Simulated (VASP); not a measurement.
# LaMg3 in VASP: a series of runs, part 2 of 2

VASP 6.6.1.

## Step 3: Single point, PBEsol

INCAR reads:

```
SYSTEM = LaMg3
PREC = Accurate
ENCUT = 520
EDIFF = 1E-6
ISMEAR = 1
SIGMA = 0.05
LREAL = .FALSE.
LASPH = .TRUE.
NELM = 80
ALGO = Normal
ISIF = 2
LWAVE = .FALSE.
LCHARG = .FALSE.
GGA = PS
NBANDS = 16
```

KPOINTS reads:

```
regular mesh
0
G
  5 5 5
  0 0 0
```

POSCAR reads:

```
LaMg3
1.0
    4.8263130000      0.0000000000      0.0000000000
    0.0000000000      4.8263130000      0.0000000000
    0.0000000000      0.0000000000      4.8263130000
La Mg
1 3
Direct
    0.0000000000      0.0000000000      0.0000000000
    0.5000000000      0.5000000000      0.0000000000
    0.5000000000      0.0000000000      0.5000000000
    0.0000000000      0.5000000000      0.4958560499
```

Potentials or basis: VASP PAW PBE potentials, release 64 (La, Mg).

Run with:

```sh
cat potpaw_PBE.64/La/POTCAR potpaw_PBE.64/Mg/POTCAR > POTCAR
mpirun -np 1 vasp_std > vasp.out
```

OUTCAR:

```text
SYSTEM = LaMg3
   PREC = Accurate
   ENCUT = 520
   EDIFF = 1E-6
   ISMEAR = 1
   LREAL = .FALSE.
   LASPH = .TRUE.
   NELM = 80
   ISIF = 2
   GGA = PS

 ion  position               nearest neighbor table
   1  0.000  0.000  0.000-   4 3.40   4 3.40   2 3.41   3 3.41   2 3.41   3 3.41   2 3.41   3 3.41
                             3 3.41   2 3.41   4 3.43   4 3.43
   2  0.500  0.500  0.000-   4 3.40   4 3.40   1 3.41   3 3.41   1 3.41   3 3.41   3 3.41   1 3.41
                             3 3.41   1 3.41   4 3.43   4 3.43
   3  0.500  0.000  0.500-   1 3.41   2 3.41   1 3.41   2 3.41   2 3.41   2 3.41   1 3.41   1 3.41
                             4 3.41   4 3.41   4 3.41   4 3.41
   4  0.000  0.500  0.496-   1 3.40   2 3.40   1 3.40   2 3.40   3 3.41   3 3.41   3 3.41   3 3.41
                             2 3.43   1 3.43   2 3.43   1 3.43

  LATTYP: Found a simple cubic cell.
 ALAT       =     4.8263130000

  Lattice vectors:

 A1 = (   4.8263130000,   0.0000000000,   0.0000000000)
 A2 = (   0.0000000000,   4.8263130000,   0.0000000000)
 A3 = (   0.0000000000,   0.0000000000,   4.8263130000)

Analysis of symmetry for initial positions (statically):
=====================================================================
 Subroutine PRICEL returns:
 Original cell was already a primitive cell.

[... 182 lines left out ...]
      1     -28.9978      2.00000
      2     -12.6784      2.00000
      3     -12.6784      2.00000
      4     -12.6783      2.00000
      5      -1.7201      2.00000
      6       2.6131      2.00000
[... 433 lines left out ...]
      3     -12.7458      2.00000
      4     -12.6936      2.00000
      5       0.4284      2.00000
      6       1.6027      2.00000
[... 8 lines left out ...]
     15       5.6852      0.00000
     16       5.6862      0.00000

 [... further k-points ...]

------------------------ aborting loop because EDIFF is reached ----------------------------------------

  FORCE on cell =-STRESS in cart. coord.  units (eV):
  Direction    XX          YY          ZZ          XY          YZ          ZX
  --------------------------------------------------------------------------------------
  -------------------------------------------------------------------------------------
  Total       -0.8311695     -0.8306945     -0.8329434      0.0000000      0.0000000      0.0000000
  in kB      -11.8455085    -11.8387400    -11.8707898      0.0000000      0.0000000      0.0000000
  external PRESSURE =     -11.8516794 kB  Pullay stress =       0.0000000 kB

 VOLUME and BASIS-vectors are now :
 -----------------------------------------------------------------------------
  energy-cutoff  :      520.00
  volume of cell :      112.42
      direct lattice vectors                 reciprocal lattice vectors
     4.826313000  0.000000000  0.000000000     0.207197503  0.000000000  0.000000000
     0.000000000  4.826313000  0.000000000     0.000000000  0.207197503  0.000000000
     0.000000000  0.000000000  4.826313000     0.000000000  0.000000000  0.207197503

 POSITION                                       TOTAL-FORCE (eV/Angst)
 -----------------------------------------------------------------------------------
      0.00000      0.00000      0.00000         0.000000      0.000000     -0.042315
      2.41316      2.41316      0.00000         0.000000      0.000000     -0.006702
      2.41316      0.00000      2.41316         0.000000      0.000000     -0.002645
      0.00000      2.41316      2.39316         0.000000      0.000000      0.051661
 -----------------------------------------------------------------------------------
    total drift:                                0.000000     -0.000000      0.000022

  FREE ENERGIE OF THE ION-ELECTRON SYSTEM (eV)
  ---------------------------------------------------
  free  energy   TOTEN  =       -10.6312564897 eV

  energy  without entropy=      -10.6296365492  energy(sigma->0) =      -10.63071651
```

stdout:

```text
POSCAR found type information on POSCAR LaMg
 POSCAR found :  2 types and       4 ions
 scaLAPACK will be used
 -----------------------------------------------------------------------------
|                                                                             |
|                                                                             |
|     You enforced a specific xc type in the INCAR file but a different       |
|     I HOPE YOU KNOW WHAT YOU ARE DOING!                                     |
|                                                                             |
 -----------------------------------------------------------------------------

 LDA part: xc-table for (Slater+PW92), standard interpolation
 POSCAR, INCAR and KPOINTS ok, starting setup
 FFT: planning ... GRIDC
 FFT: planning ... GRID_SOFT
 FFT: planning ... GRID
 WAVECAR not read
 entering main loop
```

Wall time 33 s (1 thread of Intel Xeon Platinum 8488C (Sapphire Rapids), shared host); peak memory 0.24 GiB.

What came out:

| Property | Result |
| --- | --- |
| Free energy | -10.6313 eV |
| Pressure | -1.2 GPa |
| Largest force | 0.052 eV/Å |
| Band gap on the k mesh | zero (an odd number of electrons rules out a gap without spin polarisation) |

Forces on the atoms (eV/Å):
```
La   0.000  0.000 -0.042
Mg   0.000  0.000 -0.007
Mg   0.000  0.000 -0.003
Mg   0.000  0.000  0.052
```

Caveat: the PAW data sets were made with another functional, which shifts forces and pressure a little; spin-orbit coupling is left out, which moves the levels of the heavy elements.

## Step 4: Single point, PBEsol

INCAR reads:

```
SYSTEM = LaMg3
  PREC = Accurate
  ENCUT = 520
  EDIFF = 1E-7
  ISMEAR = 1
  SIGMA = 0.05
  LREAL = .FALSE.
  LASPH = .TRUE.
  NELM = 100
  ALGO = Normal
  ISIF = 2
  LWAVE = .FALSE.
  LCHARG = .FALSE.
  GGA = PS
  NBANDS = 16
```

KPOINTS reads:

```
Automatic mesh
0
G
  5 5 5
  0 0 0
```

Edit POSCAR of step 3 so:

```diff
@@ -11,2 +11,2 @@
     0.5000000000      0.0000000000      0.5000000000
-    0.0000000000      0.5000000000      0.4958560499
+    0.0000000000      0.5000000000      0.4979280250
```

Run with:

```sh
cat potpaw_PBE.64/La/POTCAR potpaw_PBE.64/Mg/POTCAR > POTCAR
mpirun -np 1 vasp_std > vasp.out
```

Run time: 35 s. Hardware: 1 thread of Intel Xeon Platinum 8488C (Sapphire Rapids), shared host; peak memory 0.24 GiB.

The run converged. Its results:

```yaml
Free_energy: -10.6316 eV
Pressure: -1.2 GPa
Largest_force: 0.026 eV/Å
Band_gap_on_the_k_mesh: zero (an odd number of electrons rules out a gap without spin polarisation)
```

Forces on the atoms (eV/Å):
```
La   0.000  0.000 -0.021
Mg   0.000  0.000 -0.003
Mg   0.000  0.000 -0.001
Mg   0.000  0.000  0.026
```

Levels at points of the mesh, in eV from the Fermi level:
| k point | band 6 | band 7 | band 8 | band 9 | band 10 | band 11 |
| --- | --- | --- | --- | --- | --- | --- |
| (0.00, 0.00, 0.00) | -1.15 | -1.15 | 0.64 | 0.64 | 0.64 | 1.70 |

Caveat: the PAW data sets were made with another functional, which shifts forces and pressure a little; spin-orbit coupling is left out, which moves the levels of the heavy elements.

## Step 5: Summary

```tsv
cell	gap on the mesh (eV)	pressure (GPa)	largest force (eV/Å)
as given, atomic positions A	none	-1.2	-
as given, atomic positions B	none	-1.2	0.05
as given, atomic positions C	none	-1.2	0.03
```

Alike in all rows: task single point; level PBEsol; potentials or basis VASP PAW PBE potentials, release 64 (La, Mg); no spin polarisation; k mesh 5 × 5 × 5; cutoff (eV) 520; smearing methfessel-paxton 0.05 eV.

Caveats: the PAW data sets were made with another functional, which shifts forces and pressure a little; spin-orbit coupling is left out, which moves the levels of the heavy elements.

Total energies depend on the potentials used, so only differences within one code and one set of settings carry meaning.
